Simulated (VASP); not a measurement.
# BW2 (I4/mcm) in VASP: further runs

BW2 is run at these levels: PBEsol; tasks: single point.

Everything below comes from runs of VASP 6.6.1. Logs are shortened: lines on timing, memory, paths and dates and some standing lists are left out, and cuts for length are marked.

**1. The cell of the first run**

The structure is tetragonal, space group I4/mcm (No. 140). The conventional cell has a = 5.249 Å, b = 5.249 Å, c = 4.651 Å, α = 90.00°, β = 90.00°, γ = 90.00°. B (site symmetry 422) has 8 W at 2.27 Å and 2 B at 2.33 Å within 3.0 Å. W (site symmetry m2m) has 4 B at 2.27 Å and 11 W at 2.52 to 2.93 Å within 3.0 Å.

**2. Single point, PBEsol (10.68 Å³/atom)**

File INCAR:

```
PREC = Accurate
ENCUT = 520
EDIFF = 1E-6
ISMEAR = 0
SIGMA = 0.15
LREAL = F
LASPH = T
NELM = 80
ALGO = Fast
ISIF = 2
LWAVE = F
LCHARG = T
GGA = PS
LELF = T
LVHAR = T
NBANDS = 40
```

File KPOINTS:

```
regular mesh
0
Gamma
  12 12 12
```

File POSCAR:

```
BW2
1.0
   -2.6243348945      2.6243348945      2.3254231500
    2.6243348945     -2.6243348945      2.3254231500
    2.6243348945      2.6243348945     -2.3254231500
B W
2 4
Direct
    0.2500000000      0.2500000000      0.0000000000
    0.7500000000      0.7500000000      0.0000000000
    0.6699250788      0.1699250788      0.8398501576
    0.1699250788      0.3300749212      0.5000000000
    0.3300749212      0.8300749212      0.1601498424
    0.8300749212      0.6699250788      0.5000000000
```

Potentials or basis: VASP PAW PBE potentials, release 64 (B, W_sv).

The run is started by

```
cat potpaw_PBE.64/B/POTCAR potpaw_PBE.64/W_sv/POTCAR > POTCAR
mpirun -np 1 vasp_std > vasp.out
```

OUTCAR:

```text
PREC = Accurate
   ENCUT = 520
   EDIFF = 1E-6
   ISMEAR = 0
   LREAL = F
   LASPH = T
   NELM = 80
   ISIF = 2
   GGA = PS

 ion  position               nearest neighbor table
   1  0.250  0.250  0.000-   6 2.27   5 2.27   3 2.27   4 2.27   5 2.27   4 2.27   6 2.27   3 2.27

   2  0.750  0.750  0.000-   5 2.27   4 2.27   3 2.27   5 2.27   6 2.27   6 2.27   3 2.27   4 2.27

   3  0.670  0.170  0.840-   1 2.27   2 2.27   1 2.27   2 2.27   5 2.52   5 2.61   5 2.61   4 2.76
                             6 2.76   6 2.76   4 2.76   4 2.93   6 2.93   6 2.93   4 2.93
   4  0.170  0.330  0.500-   2 2.27   1 2.27   1 2.27   2 2.27   6 2.52   6 2.61   6 2.61   5 2.76
                             5 2.76   3 2.76   3 2.76   3 2.93   5 2.93   5 2.93   3 2.93
   5  0.330  0.830  0.160-   1 2.27   2 2.27   1 2.27   2 2.27   3 2.52   3 2.61   3 2.61   4 2.76
                             6 2.76   6 2.76   4 2.76   6 2.93   4 2.93   4 2.93   6 2.93
   6  0.830  0.670  0.500-   1 2.27   2 2.27   2 2.27   1 2.27   4 2.52   4 2.61   4 2.61   3 2.76
                             5 2.76   5 2.76   3 2.76   3 2.93   5 2.93   3 2.93   5 2.93

  LATTYP: Found a body centered tetragonal cell.
 ALAT       =     5.2486697890
 C/A-ratio  =     0.8861000000

  Lattice vectors:

 A1 = (  -2.6243348945,   2.6243348945,   2.3254231500)
 A2 = (   2.6243348945,  -2.6243348945,   2.3254231500)
 A3 = (   2.6243348945,   2.6243348945,  -2.3254231500)

Analysis of symmetry for initial positions (statically):
=====================================================================
 Subroutine PRICEL returns:
 Original cell was already a primitive cell.

 Routine SETGRP: Setting up the symmetry group for a
 body centered tetragonal supercell.

 Subroutine GETGRP returns: Found 16 space group operations
 (whereof  8 operations were pure point group operations)
 out of a pool of 16 trial point group operations.

The static configuration has the point symmetry C_4h.
 The point group associated with its full space group is D_4h.

Analysis of symmetry for dynamics (positions and initial velocities):
=====================================================================
 Subroutine PRICEL returns:
 Original cell was already a primitive cell.

 Routine SETGRP: Setting up the symmetry group for a
 body centered tetragonal supercell.

 Subroutine GETGRP returns: Found 16 space group operations
 (whereof  8 operations were pure point group operations)
 out of a pool of 16 trial point group operations.

The dynamic configuration has the point symmetry C_4h.
 The point group associated with its full space group is D_4h.

 Subroutine INISYM returns: Found 16 space group operations
 (whereof  8 operations are pure point group operations),
 and found     1 'primitive' translations

----------------------------------------------------------------------------------------

                                     Primitive cell

  volume of cell :      64.0620

  direct lattice vectors                    reciprocal lattice vectors
    -2.624334895  2.624334895  2.325423150     0.000000000  0.190524464  0.215014631
     2.624334895 -2.624334895  2.325423150     0.190524464  0.000000000  0.215014631
     2.624334895  2.624334895 -2.325423150     0.190524464  0.190524464  0.000000000

  length of vectors
     4.379710048  4.379710048  4.379710048     0.287281853  0.287281853  0.269442281

  position of ions in fractional coordinates (direct lattice)
     0.250000000  0.250000000  0.000000000
     0.750000000  0.750000000  0.000000000
     0.669925079  0.169925079  0.839850158
     0.169925079  0.330074921  0.500000000
     0.330074921  0.830074921  0.160149842
     0.830074921  0.669925079  0.500000000

  ion indices of the primitive-cell ions
   primitive index   ion index
                 1           1
                 2           2
                 3           3
                 4           4
                 5           5
                 6           6

----------------------------------------------------------------------------------------

 KPOINTS: regular mesh

Automatic generation of k-mesh.
 Grid dimensions read from file:
 generate k-points for:   12   12   12

 Generating k-lattice:

  Cartesian coordinates                     Fractional coordinates (reciprocal lattice)
     0.000000000  0.015877039  0.017917886     0.083333333  0.000000000  0.000000000
     0.015877039  0.000000000  0.017917886     0.000000000  0.083333333  0.000000000
     0.015877039  0.015877039  0.000000000     0.000000000  0.000000000  0.083333333

  Length of vectors
     0.023940154  0.023940154  0.022453523

  Shift w.r.t. Gamma in fractional coordinates (k-lattice)
     0.000000000  0.000000000  0.000000000

 Subroutine IBZKPT returns following result:
 ===========================================

 Found    163 irreducible k-points:

 Following reciprocal coordinates:
            Coordinates               Weight
  0.000000  0.000000  0.000000      1.000000
  0.083333 -0.000000  0.000000      8.000000
  0.166667  0.000000  0.000000      8.000000
  0.250000  0.000000  0.000000      8.000000
  0.333333 -0.000000  0.000000      8.000000
  0.416667  0.000000  0.000000      8.000000
[... 16 lines left out ...]
  0.500000  0.166667  0.000000     16.000000
 -0.416667  0.166667  0.000000     16.000000
 [... further k-points ...]
   k-points           NKPTS =    163   k-points in BZ     NKDIM =    163   number of bands    NBANDS=     40
   number of dos      NEDOS =    301   number of ions     NIONS =      6
   total plane-waves  NPLWV =  46656
   dimension x,y,z NGX =    36 NGY =   36 NGZ =   36
   dimension x,y,z NGXF=    72 NGYF=   72 NGZF=   72
   ions per type =               2   4
   NGX,Y,Z   is equivalent  to a cutoff of  13.66, 13.66, 13.66 a.u.
   NGXF,Y,Z  is equivalent  to a cutoff of  27.33, 27.33, 27.33 a.u.
 SYSTEM =  unknown system
   PREC   = accura    normal or accurate (medium, high low for compatibility)
   ISTART =      0    job   : 0-new  1-cont  2-samecut
   ICHARG =      2    charge: 1-file 2-atom 10-const
   ISPIN  =      1    spin polarized calculation?
   LNONCOLLINEAR =      F non collinear calculations
   LSORBIT =      F    spin-orbit coupling
   LASPH  =      T    aspherical Exc in radial PAW
   ENCUT  =  520.0 eV  38.22 Ry    6.18 a.u.   8.14  8.14  8.14*2*pi/ulx,y,z
   NELM   =     80;   NELMIN=  2; NELMDL= -5     # of ELM steps
   EDIFF  = 0.1E-05   stopping-criterion for ELM
   LREAL  =      F    real-space projection
   EDIFFG = 0.1E-04   stopping-criterion for IOM
   NSW    =      0    number of steps for IOM
   IBRION =     -1    ionic relax: 0-MD 1-quasi-New 2-CG
   NFREE  =      0    steps in history (QN), initial steepest desc. (CG)
   ISIF   =      2    stress and relaxation
   ISYM   =      2    0-nonsym 1-usesym 2-fastsym
   POTIM  = 0.5000    time-step for ionic-motion
   TEBEG  =    0.0;   TEEND  =   0.0 temperature during run
   PSTRESS=    0.0 pullay stress
   NELECT =      62.0000    total number of electrons
   NUPDOWN=      -1.0000    fix difference up-down
   EMIN   =  10.00;   EMAX   =-10.00  energy-range for DOS
   EFERMI =   0.00;   METHOD = LEGACY
   ISMEAR =     0;   SIGMA  =   0.15  broadening in eV -4-tet -1-fermi 0-gaus
   EFERMI_NEDOS =   21; number of points for ismear=-14 and -15
   IALGO  =     68    algorithm
   IMIX   =      4    mixing-type and parameters
     AMIX     =   0.40;   BMIX     =  1.00
     AMIX_MAG =   1.60;   BMIX_MAG =  1.00
  volume/ion in A,a.u.               =      10.68        72.05
  Fermi-wavevector in a.u.,A,eV,Ry     =   1.619342  3.060113 35.678126  2.622268
  Thomas-Fermi vector in A             =   2.713458
   LORBIT       =      0    0 simple, 1 ext, 2 COOP (PROOUT), +10 PAW based schemes
   GGA     = PS    functional components
   LHFCALC =     F    Hartree Fock is set to
   AEXX    =    0.0000 exact exchange contribution
   IVDW    =     0    specifies the selected vdW correction
   LEPSILON=     F    determine dielectric tensor
   LRPA    =     F    only Hartree local field effects (RPA)
 non-spin polarized calculation
 RMM-DIIS sequential band-by-band and
 Gauss-broadening in eV      SIGMA  =   0.15
  energy-cutoff  :      520.00
  volume of cell :       64.06
 maximum number of plane-waves:      1752
 NGX is ok and might be reduce to    36
   NGX = 17   NGY = 17   NGZ = 17

 number of electron      62.0000001 magnetization

 Free energy of the ion-electron system (eV)
  ---------------------------------------------------
  ext. energy  EPLUGINS =         0.00000000
  ---------------------------------------------------
  free energy    TOTEN  =       -69.56644337 eV

  energy without entropy =      -69.53566062  energy(sigma->0) =      -69.55105200

 E-fermi :  13.3856     XC(G=0): -14.5430

 val. band max:       13.3829748225   @ k =  -0.2500   0.3333   0.0833
 cond. band min:      13.4080607599   @ k =  -0.2500  -0.3333   0.1667
 fundamental gap:      0.0250859374
 Fermi energy:        13.3855961730

 k-point     1 :       0.0000    0.0000    0.0000
  band No.  band energies     occupation
      1     -60.5833      2.00000
      2     -60.4123      2.00000
      3     -60.3059      2.00000
      4     -60.3059      2.00000
      5     -25.5734      2.00000
      6     -25.3284      2.00000
[... 32 lines left out ...]
     39      19.6995      0.00000
     40      20.7874      0.00000

 k-point     2 :       0.0833   -0.0000    0.0000
  band No.  band energies     occupation
      1     -60.5785      2.00000
      2     -60.4119      2.00000
      3     -60.3093      2.00000
      4     -60.3079      2.00000
      5     -25.5881      2.00000
      6     -25.3745      2.00000
[... 935 lines left out ...]
     39      17.9035      0.00000
     40      18.4840      0.00000

 k-point    24 :      -0.4167    0.1667    0.0000
  band No.  band energies     occupation
      1     -60.5099      2.00000
      2     -60.4189      2.00000
      3     -60.3568      2.00000
      4     -60.3237      2.00000
      5     -25.6122      2.00000
      6     -25.5452      2.00000
[... 32 lines left out ...]
     39      18.2088      0.00000
     40      18.9578      0.00000

 [... further k-points ...]

------------------------ aborting loop because EDIFF is reached ----------------------------------------

  FORCE on cell =-STRESS in cart. coord.  units (eV):
  Direction    XX          YY          ZZ          XY          YZ          ZX
  --------------------------------------------------------------------------------------
  -------------------------------------------------------------------------------------
  Total       25.5587761     25.5587761     20.2740832      0.0000000     -0.0000000      0.0000000
  in kB      639.2196886    639.2196886    507.0506153      0.0000000     -0.0000000      0.0000000
  external PRESSURE =     595.1633308 kB  Pullay stress =       0.0000000 kB

 VOLUME and BASIS-vectors are now :
 -----------------------------------------------------------------------------
  energy-cutoff  :      520.00
  volume of cell :       64.06
      direct lattice vectors                 reciprocal lattice vectors
    -2.624334895  2.624334895  2.325423150     0.000000000  0.190524464  0.215014631
     2.624334895 -2.624334895  2.325423150     0.190524464  0.000000000  0.215014631
     2.624334895  2.624334895 -2.325423150     0.190524464  0.190524464  0.000000000

 POSITION                                       TOTAL-FORCE (eV/Angst)
 -----------------------------------------------------------------------------------
      0.00000      0.00000      1.16271         0.000000      0.000000     -0.000000
      0.00000      0.00000      3.48813         0.000000      0.000000     -0.000000
      0.89188      3.51622      0.00000        -0.002686     -0.002686      0.000000
      1.73245      0.89188      0.00000         0.002686     -0.002686     -0.000000
      1.73245     -0.89188      2.32542         0.002686      0.002686     -0.000000
      0.89188      1.73245      2.32542        -0.002686      0.002686     -0.000000
 -----------------------------------------------------------------------------------
    total drift:                                0.000000      0.000000     -0.000000

  FREE ENERGIE OF THE ION-ELECTRON SYSTEM (eV)
  ---------------------------------------------------
  free  energy   TOTEN  =       -69.5664433699 eV

  energy  without entropy=      -69.5356606209  energy(sigma->0) =      -69.55105200
```

It took 3.4 min on 1 thread of Intel Xeon 6975P-C (Granite Rapids), shared host; peak memory 0.43 GiB.

Results:

```
Free energy            : -69.5664 eV
Pressure               : 59.5 GPa
Largest force          : 0.004 eV/Å
Band gap on the k mesh : zero (bands 31 and 32 overlap by 1.35 eV)
```

Forces on the atoms (eV/Å):
```
B    0.000  0.000  0.000
B    0.000  0.000  0.000
W   -0.003 -0.003  0.000
W    0.003 -0.003  0.000
W    0.003  0.003  0.000
W   -0.003  0.003  0.000
```

Caveat: the cell stands under pressure; the PAW data sets were made with another functional, which shifts forces and pressure a little; spin-orbit coupling is left out, which moves the levels of the heavy elements.

(Continued in part 2 of 2.)
